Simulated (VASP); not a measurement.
# Ca3P2 (Pm-3m) in VASP: notebook

Runs on Ca3P2. Level: PBEsol. Tasks: single point.

Program: VASP 6.6.1. These are calculated values, not measurements. Logs are shortened: lines on timing, memory, paths and dates and some standing lists are left out, and cuts for length are marked.

### 1 The cell of the first run

Symmetry: Pm-3m, No. 221, cubic system. Conventional cell: a = 5.448 Å, b = 5.448 Å, c = 5.448 Å, α = 90.00°, β = 90.00°, γ = 90.00°. Ca (site symmetry 4/mmm) has 2 P at 2.72 Å within 3.6 Å. Within 5.1 Å of P (site symmetry m-3m) lie 12 Ca at 3.85 Å and 8 P at 4.72 Å. P (site symmetry m-3m) has 6 Ca at 2.72 Å within 3.6 Å.

### 2 Single point, PBEsol

Contents of INCAR:

```
PREC = Accurate
ENCUT = 500
EDIFF = 1E-6
ISMEAR = 0
SIGMA = 0.01
LREAL = False
LASPH = True
NELM = 120
ALGO = Normal
ISIF = 2
LWAVE = False
LCHARG = False
GGA = PS
NBANDS = 28
GGA_COMPAT = False
```

Contents of KPOINTS:

```
Automatic mesh
0
Gamma
  3 3 3
```

Contents of POSCAR:

```
Ca3P2
1.0
    5.4479833661      0.0000000000      0.0000000000
    0.0000000000      5.4479833661      0.0000000000
    0.0000000000      0.0000000000      5.4479833661
Ca P
3 2
Direct
    0.0000000000      0.5000000000      0.5000000000
    0.5000000000      0.0000000000      0.5000000000
    0.5000000000      0.5000000000      0.0000000000
    0.0000000000      0.0000000000      0.0000000000
    0.5000000000      0.5000000000      0.5000000000
```

Potentials or basis: VASP PAW PBE potentials, release 64 (Ca_sv, P).

Command:

```bash
> cat potpaw_PBE.64/Ca_sv/POTCAR potpaw_PBE.64/P/POTCAR > POTCAR
> mpirun -np 1 vasp_std > vasp.out
```

OUTCAR:

```text
PREC = Accurate
   ENCUT = 500
   EDIFF = 1E-6
   ISMEAR = 0
   LREAL = False
   LASPH = True
   NELM = 120
   ISIF = 2
   GGA = PS

 ion  position               nearest neighbor table
   1  0.000  0.500  0.500-   5 2.72   5 2.72
   2  0.500  0.000  0.500-   5 2.72   5 2.72
   3  0.500  0.500  0.000-   5 2.72   5 2.72
   4  0.000  0.000  0.000-
   5  0.500  0.500  0.500-   1 2.72   2 2.72   3 2.72   3 2.72   2 2.72   1 2.72

  LATTYP: Found a simple cubic cell.
 ALAT       =     5.4479833661

  Lattice vectors:

 A1 = (   5.4479833661,   0.0000000000,   0.0000000000)
 A2 = (   0.0000000000,   5.4479833661,   0.0000000000)
 A3 = (   0.0000000000,   0.0000000000,   5.4479833661)

Analysis of symmetry for initial positions (statically):
=====================================================================
 Subroutine PRICEL returns:
 Original cell was already a primitive cell.

 Routine SETGRP: Setting up the symmetry group for a
 simple cubic supercell.

 Subroutine GETGRP returns: Found 48 space group operations
 (whereof 48 operations were pure point group operations)
 out of a pool of 48 trial point group operations.

The static configuration has the point symmetry O_h .

Analysis of symmetry for dynamics (positions and initial velocities):
=====================================================================
 Subroutine PRICEL returns:
 Original cell was already a primitive cell.

 Routine SETGRP: Setting up the symmetry group for a
 simple cubic supercell.

 Subroutine GETGRP returns: Found 48 space group operations
 (whereof 48 operations were pure point group operations)
 out of a pool of 48 trial point group operations.

The dynamic configuration has the point symmetry O_h .

 Subroutine INISYM returns: Found 48 space group operations
 (whereof 48 operations are pure point group operations),
 and found     1 'primitive' translations

----------------------------------------------------------------------------------------

                                     Primitive cell

  volume of cell :     161.6990

[... 62 lines left out ...]
   NGXF,Y,Z  is equivalent  to a cutoff of  24.41, 24.41, 24.41 a.u.
 SYSTEM =  unknown system
   PREC   = accura    normal or accurate (medium, high low for compatibility)
   ISTART =      0    job   : 0-new  1-cont  2-samecut
   ICHARG =      2    charge: 1-file 2-atom 10-const
   ISPIN  =      1    spin polarized calculation?
   LNONCOLLINEAR =      F non collinear calculations
   LSORBIT =      F    spin-orbit coupling
   LASPH  =      T    aspherical Exc in radial PAW
   ENCUT  =  500.0 eV  36.75 Ry    6.06 a.u.   9.93  9.93  9.93*2*pi/ulx,y,z
   NELM   =    120;   NELMIN=  2; NELMDL= -5     # of ELM steps
   EDIFF  = 0.1E-05   stopping-criterion for ELM
   LREAL  =      F    real-space projection
[... 7 lines left out ...]
   TEBEG  =    0.0;   TEEND  =   0.0 temperature during run
   PSTRESS=    0.0 pullay stress
   NELECT =      40.0000    total number of electrons
   NUPDOWN=      -1.0000    fix difference up-down
   EMIN   =  10.00;   EMAX   =-10.00  energy-range for DOS
   EFERMI =   0.00;   METHOD = LEGACY
   ISMEAR =     0;   SIGMA  =   0.01  broadening in eV -4-tet -1-fermi 0-gaus
   EFERMI_NEDOS =   21; number of points for ismear=-14 and -15
   IALGO  =     38    algorithm
   IMIX   =      4    mixing-type and parameters
     AMIX     =   0.40;   BMIX     =  1.00
     AMIX_MAG =   1.60;   BMIX_MAG =  1.00
  volume/ion in A,a.u.               =      32.34       218.24
  Fermi-wavevector in a.u.,A,eV,Ry     =   1.027683  1.942039 14.369545  1.056132
  Thomas-Fermi vector in A             =   2.161640
   LORBIT       =      0    0 simple, 1 ext, 2 COOP (PROOUT), +10 PAW based schemes
   GGA     = PS    functional components
   LHFCALC =     F    Hartree Fock is set to
   AEXX    =    0.0000 exact exchange contribution
   IVDW    =     0    specifies the selected vdW correction
   LEPSILON=     F    determine dielectric tensor
   LRPA    =     F    only Hartree local field effects (RPA)
 non-spin polarized calculation
 Gauss-broadening in eV      SIGMA  =   0.01
  energy-cutoff  :      500.00
  volume of cell :      161.70
 maximum number of plane-waves:      4108
 NGX is ok and might be reduce to    40
   NGX = 19   NGY = 19   NGZ = 19

 number of electron      40.0000017 magnetization

 Free energy of the ion-electron system (eV)
  ---------------------------------------------------
  ext. energy  EPLUGINS =         0.00000000
  ---------------------------------------------------
  free energy    TOTEN  =       -21.30447252 eV

  energy without entropy =      -21.30447252  energy(sigma->0) =      -21.30447252

 E-fermi :   2.2459     XC(G=0):  -8.2477

 val. band max:        2.2002440332   @ k =   0.0000   0.0000   0.0000
 cond. band min:       2.2909970830   @ k =   0.0000   0.0000   0.0000
 fundamental gap:      0.0907530498
 Fermi energy:         2.2459075033

 k-point     1 :       0.0000    0.0000    0.0000
  band No.  band energies     occupation
      1     -38.9688      2.00000
      2     -38.9499      2.00000
      3     -38.9499      2.00000
      4     -20.1212      2.00000
      5     -20.1212      2.00000
      6     -20.1212      2.00000
[... 113 lines left out ...]
     27       5.4162      0.00000
     28       5.5228      0.00000

------------------------ aborting loop because EDIFF is reached ----------------------------------------

  FORCE on cell =-STRESS in cart. coord.  units (eV):
  Direction    XX          YY          ZZ          XY          YZ          ZX
  --------------------------------------------------------------------------------------
  -------------------------------------------------------------------------------------
  Total       -3.8190821     -3.8190821     -3.8190821     -0.0000000     -0.0000000      0.0000000
  in kB      -37.8409701    -37.8409701    -37.8409701     -0.0000000     -0.0000000      0.0000000
  external PRESSURE =     -37.8409701 kB  Pullay stress =       0.0000000 kB

 VOLUME and BASIS-vectors are now :
 -----------------------------------------------------------------------------
  energy-cutoff  :      500.00
  volume of cell :      161.70
      direct lattice vectors                 reciprocal lattice vectors
     5.447983366  0.000000000  0.000000000     0.183554158  0.000000000  0.000000000
     0.000000000  5.447983366  0.000000000     0.000000000  0.183554158  0.000000000
     0.000000000  0.000000000  5.447983366     0.000000000  0.000000000  0.183554158

 POSITION                                       TOTAL-FORCE (eV/Angst)
 -----------------------------------------------------------------------------------
      0.00000      2.72399      2.72399         0.000000      0.000000      0.000000
      2.72399      0.00000      2.72399         0.000000      0.000000      0.000000
      2.72399      2.72399      0.00000         0.000000      0.000000      0.000000
      0.00000      0.00000      0.00000         0.000000      0.000000      0.000000
      2.72399      2.72399      2.72399         0.000000      0.000000      0.000000
 -----------------------------------------------------------------------------------
    total drift:                               -0.000000     -0.000000     -0.000000

  FREE ENERGIE OF THE ION-ELECTRON SYSTEM (eV)
  ---------------------------------------------------
  free  energy   TOTEN  =       -21.3044725209 eV

  energy  without entropy=      -21.3044725209  energy(sigma->0) =      -21.30447252
```

OSZICAR:

```text
N       E                     dE             d eps       ncg     rms          rms(c)
DAV:   1     0.338069824385E+03    0.33807E+03   -0.18589E+04   224   0.123E+03
DAV:   2    -0.143133599129E+01   -0.33950E+03   -0.33435E+03   268   0.359E+02
DAV:   3    -0.211541644086E+02   -0.19723E+02   -0.19617E+02   352   0.705E+01
DAV:   4    -0.227756983855E+02   -0.16215E+01   -0.16170E+01   384   0.172E+01
DAV:   5    -0.228147895795E+02   -0.39091E-01   -0.39081E-01   320   0.268E+00    0.790E+00
DAV:   6    -0.214469851523E+02    0.13678E+01   -0.35423E+00   252   0.560E+00    0.462E+00
DAV:   7    -0.213046297133E+02    0.14236E+00   -0.11594E+00   312   0.369E+00    0.201E+00
DAV:   8    -0.213030724511E+02    0.15573E-02   -0.19174E-01   352   0.178E+00    0.420E-01
DAV:   9    -0.213036203097E+02   -0.54786E-03   -0.85547E-03   288   0.501E-01    0.203E-01
DAV:  10    -0.213043894760E+02   -0.76917E-03   -0.16020E-03   344   0.178E-01    0.937E-02
DAV:  11    -0.213044736924E+02   -0.84216E-04   -0.12007E-04   304   0.636E-02    0.146E-02
DAV:  12    -0.213044719188E+02    0.17736E-05   -0.17676E-05   304   0.291E-02    0.525E-03
DAV:  13    -0.213044725209E+02   -0.60216E-06   -0.18155E-06   264   0.715E-03
   1 F= -.21304473E+02 E0= -.21304473E+02  d E =-.860838E-12
```

stdout:

```text
POSCAR found type information on POSCAR CaP
 POSCAR found :  2 types and       5 ions
 scaLAPACK will be used
 -----------------------------------------------------------------------------
|                                                                             |
|                                                                             |
|     You enforced a specific xc type in the INCAR file but a different       |
|     I HOPE YOU KNOW WHAT YOU ARE DOING!                                     |
|                                                                             |
 -----------------------------------------------------------------------------

 LDA part: xc-table for (Slater+PW92), standard interpolation
 POSCAR, INCAR and KPOINTS ok, starting setup
 FFT: planning ... GRIDC
 FFT: planning ... GRID_SOFT
 FFT: planning ... GRID
 WAVECAR not read
 entering main loop
```

It took 43 s on 1 thread of Intel Xeon 8259CL, shared host; peak memory 0.24 GiB.

What came out:

| Property | Result |
| --- | --- |
| Free energy | -21.3045 eV |
| Pressure | -3.8 GPa |
| Band gap on the k mesh | 0.09 eV, direct |

Caveat: the PAW data sets were made with another functional, which shifts forces and pressure a little.

### 3 Single point, PBEsol

This run uses another cell than the first one, of 33.54 Å³/atom, 1.037 times its volume.

Contents of INCAR:

```
SYSTEM = Ca3P2
ALGO = Normal ; EDIFF = 1E-6
ENCUT = 500 ; GGA = PS
GGA_COMPAT = .FALSE. ; ISIF = 2
ISMEAR = 0 ; LASPH = .TRUE.
LCHARG = .FALSE. ; LREAL = .FALSE.
LWAVE = .FALSE. ; NBANDS = 28
NELM = 120 ; PREC = Accurate
SIGMA = 0.01
```

Contents of KPOINTS:

```
k-points
0
G
  3 3 3
  0 0 0
```

POSCAR: that of step 2 with these lines changed.

```diff
@@ -2,5 +2,5 @@
 1.0
-    5.4479833661      0.0000000000      0.0000000000
-    0.0000000000      5.4479833661      0.0000000000
-    0.0000000000      0.0000000000      5.4479833661
+    5.5144287362      0.0000000000      0.0000000000
+    0.0000000000      5.5144287362      0.0000000000
+    0.0000000000      0.0000000000      5.5144287362
 Ca P
```

Potentials or basis: VASP PAW PBE potentials, release 64 (Ca_sv, P).

Command:

```bash
> cat potpaw_PBE.64/Ca_sv/POTCAR potpaw_PBE.64/P/POTCAR > POTCAR
> mpirun -np 1 vasp_std > vasp.out
```

Wall time 56 s (1 thread of Intel Xeon 8259CL, shared host); peak memory 0.24 GiB.

It converged, with:

```
Free energy            : -21.1478 eV
Pressure               : -4.6 GPa
Band gap on the k mesh : 0.01 eV, direct
```

Levels at points of the mesh, in eV from the valence-band top:
```tsv
k point	band 16	band 17	band 18	band 19	band 20	band 21	band 22	band 23	band 24	band 25
(0.00, 0.00, 0.00)	-1.70	-1.70	0.00	0.00	0.00	0.01	0.95	0.95	1.15	1.15
```

Caveat: the PAW data sets were made with another functional, which shifts forces and pressure a little.
